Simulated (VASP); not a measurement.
# ZrO2: the band gap, functional by functional, part 2 of 3

Aim: the gap of ZrO2 on one structure at many levels of theory. The starting structure is a measured crystal structure from the Crystallography Open Database. The atoms were first relaxed with LDA in that cell, in a run that isn't shown, and the relaxed structure is the one below. Meshes and data sets differ where the inputs say so.

VASP 6.6.1.

Results so far: LDA 3.859 eV; PBE 3.976 eV.

### 4. Bands with r2SCAN

Level of this step: r2SCAN; plane waves and PAW (Zr_sv, O) (VASP).

r2SCAN adds the kinetic-energy density, costs more than a GGA and is run with LASPH.

INCAR

```
SYSTEM = ZrO2
PREC = Accurate
ENCUT = 460
EDIFF = 1E-06
NELM = 100
ISMEAR = 0
SIGMA = 0.03
LREAL = .FALSE.
ALGO = Normal
METAGGA = R2SCAN
LASPH = .TRUE.
NBANDS = 40
LORBIT = 11
LWAVE = .FALSE.
LCHARG = .FALSE.
KPAR = 8
```

POSCAR

```
ZrO2
1.0
    3.6120000000      0.0000000000      0.0000000000
    0.0000000000      3.6120000000      0.0000000000
    0.0000000000      0.0000000000      5.2120000000
Zr O
2 4
Direct
    0.5000000000      0.5000000000      0.5000000000
    0.0000000000      0.0000000000      0.0000000000
    0.5000000000      0.0000000000      0.8028184351
    0.5000000000      0.0000000000      0.3028184351
    0.0000000000      0.5000000000      0.6971815649
    0.0000000000      0.5000000000      0.1971815649
```

KPOINTS

```
Automatic mesh
0
Gamma
6 6 4
0 0 0
```

KPOINTS_OPT

```
Line mode
8
Line-mode
Reciprocal
  0.00000000   0.00000000   0.00000000 GAMMA
  0.00000000   0.50000000   0.00000000 X

  0.00000000   0.50000000   0.00000000 X
  0.50000000   0.50000000   0.00000000 M

  0.50000000   0.50000000   0.00000000 M
  0.00000000   0.00000000   0.00000000 GAMMA

  0.00000000   0.00000000   0.00000000 GAMMA
  0.00000000   0.00000000   0.50000000 Z

  0.00000000   0.00000000   0.50000000 Z
  0.00000000   0.50000000   0.50000000 R

  0.00000000   0.50000000   0.50000000 R
  0.50000000   0.50000000   0.50000000 A

  0.50000000   0.50000000   0.50000000 A
  0.00000000   0.00000000   0.50000000 Z

  0.00000000   0.50000000   0.00000000 X
  0.00000000   0.50000000   0.50000000 R

  0.50000000   0.50000000   0.00000000 M
  0.50000000   0.50000000   0.50000000 A
```

The projector-augmented-wave data sets are Zr_sv and O (PBE family, release 64).

On the command line:

```sh
$ mpirun -np 8 vasp_std
```

Log:

```text
[banner, memory and clock lines left out]
running    8 mpi-ranks, on    1 nodes
[...]
[... a notice as in an earlier step ...]

|                                                                             |
|               ----> ADVICE to this user running VASP <----                  |
|                                                                             |
|     You enforced a specific xc type in the INCAR file but a different       |
|     [... a line on the potential file left out ...]
|     I HOPE YOU KNOW WHAT YOU ARE DOING!                                     |
|                                                                             |

 LDA part: xc-table for (None), standard interpolation
 POSCAR, INCAR and KPOINTS ok, starting setup
[...]
entering main loop
       N       E                     dE             d eps       ncg     rms          rms(c)
DAV:   1     0.322489247886E+03    0.32249E+03   -0.25137E+04  2400   0.114E+03
DAV:   2    -0.960592559174E+02   -0.41855E+03   -0.39570E+03  2792   0.344E+02
[...]
DAV:  14    -0.919032630470E+02    0.92294E-06   -0.45770E-06  2856   0.139E-02
   1 F= -.91903263E+02 E0= -.91903263E+02  d E =-.471096E-37
 Start KPOINTS_OPT (optional k-point list driver)
k-point batch [1-30\72]
       N       E                     dE             ncg
DAV:   1     0.763268752548E+03   -0.25105E+05     2400
DAV:   2    -0.117402131044E+05   -0.12503E+05     2752
DAV:   3    -0.124798985792E+05   -0.73969E+03     3752
DAV:   4    -0.125114037592E+05   -0.31505E+02     3216
DAV:   5    -0.125119555317E+05   -0.55177E+00     3168
DAV:   6    -0.125119596152E+05   -0.40835E-02     3048
DAV:   7    -0.125119597025E+05   -0.87285E-04     3024
DAV:   8    -0.125119597056E+05   -0.31092E-05     1888
DAV:   9    -0.125119597058E+05   -0.20172E-06     1816
[...]
k-point batch [61-72\72]
       N       E                     dE             ncg
DAV:   1     0.255905610243E+05   -0.19694E+05      960
DAV:   2     0.206661869727E+05   -0.49244E+04     1104
DAV:   3     0.203727990159E+05   -0.29339E+03     1448
DAV:   4     0.203606699572E+05   -0.12129E+02     1320
DAV:   5     0.203604252538E+05   -0.24470E+00     1176
DAV:   6     0.203604241364E+05   -0.11173E-02     1208
DAV:   7     0.203604241196E+05   -0.16874E-04     1208
DAV:   8     0.203604241193E+05   -0.28088E-06      800
```

Run time: 70 s. Hardware: 8 MPI ranks of Intel Xeon Platinum 8259CL at 2.50GHz (Skylake/Cascade Lake), shared host; peak memory 2 GiB; 8.4 min of CPU time.

OUTCAR, selected parts (step 4):

```text
  Total       -0.7938071     -0.7938071      0.0265878      0.0000000      0.0000000      0.0000000
  in kB      -18.7036201    -18.7036201      0.6264594      0.0000000      0.0000000      0.0000000
  external PRESSURE =     -12.2602603 kB  Pullay stress =       0.0000000 kB

 POSITION                                       TOTAL-FORCE (eV/Angst)
 -----------------------------------------------------------------------------------
      1.80600      1.80600      2.60600         0.000000      0.000000     -0.000000
      0.00000      0.00000      0.00000        -0.000000     -0.000000     -0.000000
      1.80600      0.00000      4.18429        -0.000000     -0.000000     -0.018045
      1.80600      0.00000      1.57829        -0.000000     -0.000000     -0.018045
      0.00000      1.80600      3.63371         0.000000     -0.000000      0.018045
      0.00000      1.80600      1.02771        -0.000000     -0.000000      0.018045
 -----------------------------------------------------------------------------------
    total drift:                                0.000000      0.000000      0.000000

  FREE ENERGIE OF THE ION-ELECTRON SYSTEM (eV)
  ---------------------------------------------------
  free  energy   TOTEN  =       -91.9032630470 eV

  energy  without entropy=      -91.9032630470  energy(sigma->0) =      -91.90326305

[... 2 parts as in an earlier step ...]

[... 1 further part left out ...]
[key lines of the parts left out:]
E-fermi :   6.2086
```

r2SCAN gives a least gap of 4.510 eV, and a least direct gap of 4.654 eV. The least gap is +0.651 eV from that of LDA.

### 5. Bands with TB-mBJ

TB-mBJ is a local potential fitted to gaps: it costs far less than a hybrid but gives no energy. Its energies, forces and stress mean nothing.

INCAR, as its differences from that of step 4:

```diff
@@ -4,3 +4,3 @@
 EDIFF = 1E-06
-NELM = 100
+NELM = 150
 ISMEAR = 0
@@ -9,3 +9,3 @@
 ALGO = Normal
-METAGGA = R2SCAN
+METAGGA = MBJ
 LASPH = .TRUE.
```

POSCAR is that of step 4.

KPOINTS is that of step 4.

KPOINTS_OPT is that of step 4.

On the command line:

```sh
$ mpirun -np 8 vasp_std
```

Log:

```text
[banner, memory and clock lines left out]
running    8 mpi-ranks, on    1 nodes
[...]
[... a notice as in an earlier step ...]

 [... a notice as in an earlier step ...]

 LDA part: xc-table for (None), standard interpolation
 POSCAR, INCAR and KPOINTS ok, starting setup
[...]
entering main loop
       N       E                     dE             d eps       ncg     rms          rms(c)
DAV:   1     0.776119430257E+03    0.77612E+03   -0.24646E+04  2400   0.112E+03
DAV:   2     0.371189073831E+03   -0.40493E+03   -0.38200E+03  2784   0.334E+02
DAV:   3     0.344528043423E+03   -0.26661E+02   -0.26197E+02  3704   0.754E+01
DAV:   4     0.343051311579E+03   -0.14767E+01   -0.14650E+01  3264   0.138E+01
[...]
DAV:  51     0.354029405525E+03   -0.33971E-04   -0.41662E-10  1264   0.129E-04    0.228E-04
DAV:  52     0.354029354137E+03   -0.51388E-04   -0.44122E-10  1272   0.148E-04    0.138E-04
DAV:  53     0.354029355058E+03    0.92083E-06   -0.12699E-10  1256   0.849E-05
   1 F= 0.35402936E+03 E0= 0.35402936E+03  d E =-.290926E-32
 Start KPOINTS_OPT (optional k-point list driver)
k-point batch [1-30\72]
       N       E                     dE             ncg
DAV:   1     0.228561847989E+04   -0.23583E+05     2400
DAV:   2    -0.101833051218E+05   -0.12469E+05     2768
DAV:   3    -0.108852642691E+05   -0.70196E+03     3624
DAV:   4    -0.109175425771E+05   -0.32278E+02     3368
DAV:   5    -0.109183126471E+05   -0.77007E+00     3128
DAV:   6    -0.109183172820E+05   -0.46349E-02     3128
DAV:   7    -0.109183173512E+05   -0.69171E-04     3080
DAV:   8    -0.109183173520E+05   -0.78133E-06     1888
[...]
k-point batch [61-72\72]
       N       E                     dE             ncg
DAV:   1     0.262043883656E+05   -0.19080E+05      960
DAV:   2     0.212919383822E+05   -0.49124E+04     1120
DAV:   3     0.210146269025E+05   -0.27731E+03     1448
DAV:   4     0.210023212784E+05   -0.12306E+02     1352
DAV:   5     0.210020152969E+05   -0.30598E+00     1216
DAV:   6     0.210020133661E+05   -0.19308E-02     1224
DAV:   7     0.210020133220E+05   -0.44088E-04     1176
DAV:   8     0.210020133211E+05   -0.97529E-06      832
```

The job ended after 71 s (8 MPI ranks; peak memory 2.1 GiB; 8.5 min of CPU time).

From OUTCAR (step 5):

```text
  Total      -52.2871483    -52.2871483    -49.2306591      0.0000000      0.0000000      0.0000000
  in kB    -1231.9856468  -1231.9856468  -1159.9688914      0.0000000      0.0000000      0.0000000
  external PRESSURE =   -1207.9800617 kB  Pullay stress =       0.0000000 kB

 POSITION                                       TOTAL-FORCE (eV/Angst)
 -----------------------------------------------------------------------------------
      1.80600      1.80600      2.60600        -0.000000      0.000000      0.000000
      0.00000      0.00000      0.00000         0.000000      0.000000      0.000000
      1.80600      0.00000      4.18429         0.000000      0.000000     -0.601391
      1.80600      0.00000      1.57829         0.000000     -0.000000     -0.601391
      0.00000      1.80600      3.63371         0.000000      0.000000      0.601391
      0.00000      1.80600      1.02771        -0.000000     -0.000000      0.601391
 -----------------------------------------------------------------------------------
    total drift:                                0.000000      0.000000      0.000000

  FREE ENERGIE OF THE ION-ELECTRON SYSTEM (eV)
  ---------------------------------------------------
  free  energy   TOTEN  =       354.0293550578 eV

  energy  without entropy=      354.0293550578  energy(sigma->0) =      354.02935506

[... 2 parts as in an earlier step ...]

[... 1 further part left out ...]
[key lines of the parts left out:]
E-fermi :   6.9663
```

TB-mBJ gives a least gap of 4.979 eV, and a least direct gap of 5.054 eV. The least gap is +1.119 eV from that of LDA.

### 6. Bands with LDA + spin-orbit coupling

Spin-orbit coupling is switched on in this step.

INCAR

```
SYSTEM = ZrO2
PREC = Accurate
ENCUT = 460
EDIFF = 1E-06
NELM = 100
ISMEAR = 0
SIGMA = 0.03
LREAL = .FALSE.
ALGO = Normal
GGA = CA
LNONCOLLINEAR = .TRUE.
MAGMOM = 0 0 0 0 0 0 0 0 0 0 0 0 0 0 0 0 0 0
NBANDS = 60
GGA_COMPAT = .FALSE.
LASPH = .TRUE.
LSORBIT = .TRUE.
LMAXMIX = 4
LORBIT = 11
LWAVE = .FALSE.
LCHARG = .FALSE.
KPAR = 8
```

POSCAR is that of step 5.

KPOINTS is that of step 5.

KPOINTS_OPT is that of step 5.

PAW data sets: Zr_sv and O (LDA family, release 64).

On the command line:

```sh
$ mpirun -np 8 vasp_ncl
```

Log:

```text
[banner, memory and clock lines left out]
running    8 mpi-ranks, on    1 nodes
[...]
[... a notice as in an earlier step ...]

 LDA part: xc-table for (Slater(with rela. corr.)+CA(PZ))
 , standard interpolation
 POSCAR, INCAR and KPOINTS ok, starting setup
[...]
entering main loop
       N       E                     dE             d eps       ncg     rms          rms(c)
DAV:   1     0.424990723250E+03    0.42499E+03   -0.25389E+04  3600   0.149E+03
DAV:   2    -0.393621005384E+02   -0.46435E+03   -0.44809E+03  4428   0.434E+02
DAV:   3    -0.726241360198E+02   -0.33262E+02   -0.33089E+02  4876   0.111E+02
DAV:   4    -0.747575107458E+02   -0.21334E+01   -0.21313E+01  5504   0.224E+01
[...]
DAV:  12    -0.628911825339E+02    0.27651E-06   -0.64867E-04  4144   0.168E-01    0.683E-02
DAV:  13    -0.628911440125E+02    0.38521E-04   -0.17149E-04  3988   0.825E-02    0.896E-03
DAV:  14    -0.628911445590E+02   -0.54653E-06   -0.77655E-06  4804   0.169E-02
   1 F= -.62891145E+02 E0= -.62891145E+02  d E =-.368861E-34  mag=    -0.0000    -0.0000     0.0000
 Start KPOINTS_OPT (optional k-point list driver)
k-point batch [1-30\72]
       N       E                     dE             ncg
DAV:   1     0.269697535854E+04   -0.20011E+05     3600
DAV:   2    -0.103567138977E+05   -0.13054E+05     4092
DAV:   3    -0.115098919767E+05   -0.11532E+04     5304
DAV:   4    -0.115795670372E+05   -0.69675E+02     5288
DAV:   5    -0.115830826690E+05   -0.35156E+01     5032
DAV:   6    -0.115831322617E+05   -0.49593E-01     5200
DAV:   7    -0.115831336616E+05   -0.14000E-02     5004
DAV:   8    -0.115831336923E+05   -0.30718E-04     4360
DAV:   9    -0.115831336932E+05   -0.84898E-06     2908
[...]
k-point batch [61-72\72]
       N       E                     dE             ncg
DAV:   1     0.248371292176E+05   -0.18385E+05     1440
DAV:   2     0.196320039344E+05   -0.52051E+04     1616
DAV:   3     0.191542392113E+05   -0.47776E+03     2092
DAV:   4     0.191276477536E+05   -0.26591E+02     2140
DAV:   5     0.191261305442E+05   -0.15172E+01     2040
DAV:   6     0.191261103055E+05   -0.20239E-01     2112
DAV:   7     0.191261097584E+05   -0.54718E-03     2028
DAV:   8     0.191261097390E+05   -0.19405E-04     1720
DAV:   9     0.191261097385E+05   -0.49534E-06     1200
```

It took 76 s on 8 MPI ranks; peak memory 3.5 GiB.

OUTCAR, selected parts (step 6):

```text
  Total       -4.2795325     -4.2795325     -3.5419317      0.0000000      0.0000000      0.0000000
  in kB     -100.8340053   -100.8340053    -83.4547132      0.0000000      0.0000000      0.0000000
  external PRESSURE =     -95.0409079 kB  Pullay stress =       0.0000000 kB

 POSITION                                       TOTAL-FORCE (eV/Angst)
 -----------------------------------------------------------------------------------
      1.80600      1.80600      2.60600         0.000000     -0.000000      0.000000
      0.00000      0.00000      0.00000         0.000000      0.000000      0.000000
      1.80600      0.00000      4.18429         0.000000     -0.000000     -0.002170
      1.80600      0.00000      1.57829         0.000000     -0.000000     -0.002170
      0.00000      1.80600      3.63371        -0.000000     -0.000000      0.002170
      0.00000      1.80600      1.02771        -0.000000     -0.000000      0.002170
 -----------------------------------------------------------------------------------
    total drift:                                0.000000     -0.000000      0.000000

  FREE ENERGIE OF THE ION-ELECTRON SYSTEM (eV)
  ---------------------------------------------------
  free  energy   TOTEN  =       -62.8911445590 eV

  energy  without entropy=      -62.8911445590  energy(sigma->0) =      -62.89114456

 magnetization (x)
# of ion       s       p       d       tot
------------------------------------------
    1        0.000   0.000   0.000   0.000
    2       -0.000   0.000   0.000  -0.000
    3        0.000   0.000   0.000   0.000
    4        0.000   0.000   0.000   0.000
    5        0.000   0.000   0.000   0.000
    6        0.000   0.000   0.000   0.000
--------------------------------------------------
tot         -0.000   0.000   0.000  -0.000

 magnetization (y)
# of ion       s       p       d       tot
------------------------------------------
    1        0.000   0.000   0.000   0.000
    2        0.000   0.000   0.000   0.000
    3        0.000   0.000   0.000   0.000
    4       -0.000   0.000   0.000   0.000
    5        0.000  -0.000   0.000  -0.000
    6        0.000   0.000   0.000   0.000
--------------------------------------------------
tot          0.000   0.000   0.000   0.000

 magnetization (z)
# of ion       s       p       d       tot
------------------------------------------
    1       -0.000  -0.000   0.000   0.000
    2        0.000  -0.000   0.000   0.000
    3       -0.000   0.000   0.000   0.000
    4        0.000   0.000   0.000   0.000
    5        0.000  -0.000   0.000  -0.000
    6       -0.000  -0.000   0.000  -0.000
--------------------------------------------------
tot         -0.000  -0.000   0.000   0.000

[... 1 part as in an earlier step ...]

[... 2 further parts left out ...]
[key lines of the parts left out:]
E-fermi :   6.2424
```

LDA + spin-orbit coupling gives a least gap of 3.856 eV, and a least direct gap of 3.986 eV. The least gap is -0.003 eV from that of LDA.

(Continued in part 3 of 3.)

[Lines on the potential files, build, host, timing and source positions are cut from VASP's logs without a mark.]

[Logs are printed without paths, hosts, clocks, repeated set-up lines and the standing remarks that a program may print on its own settings, such as how far it seeks lower states.]

[Hosts, paths, dates, database ids (printed as entryN), source tags and the programs' standing remarks are cut or masked in the printed files.]
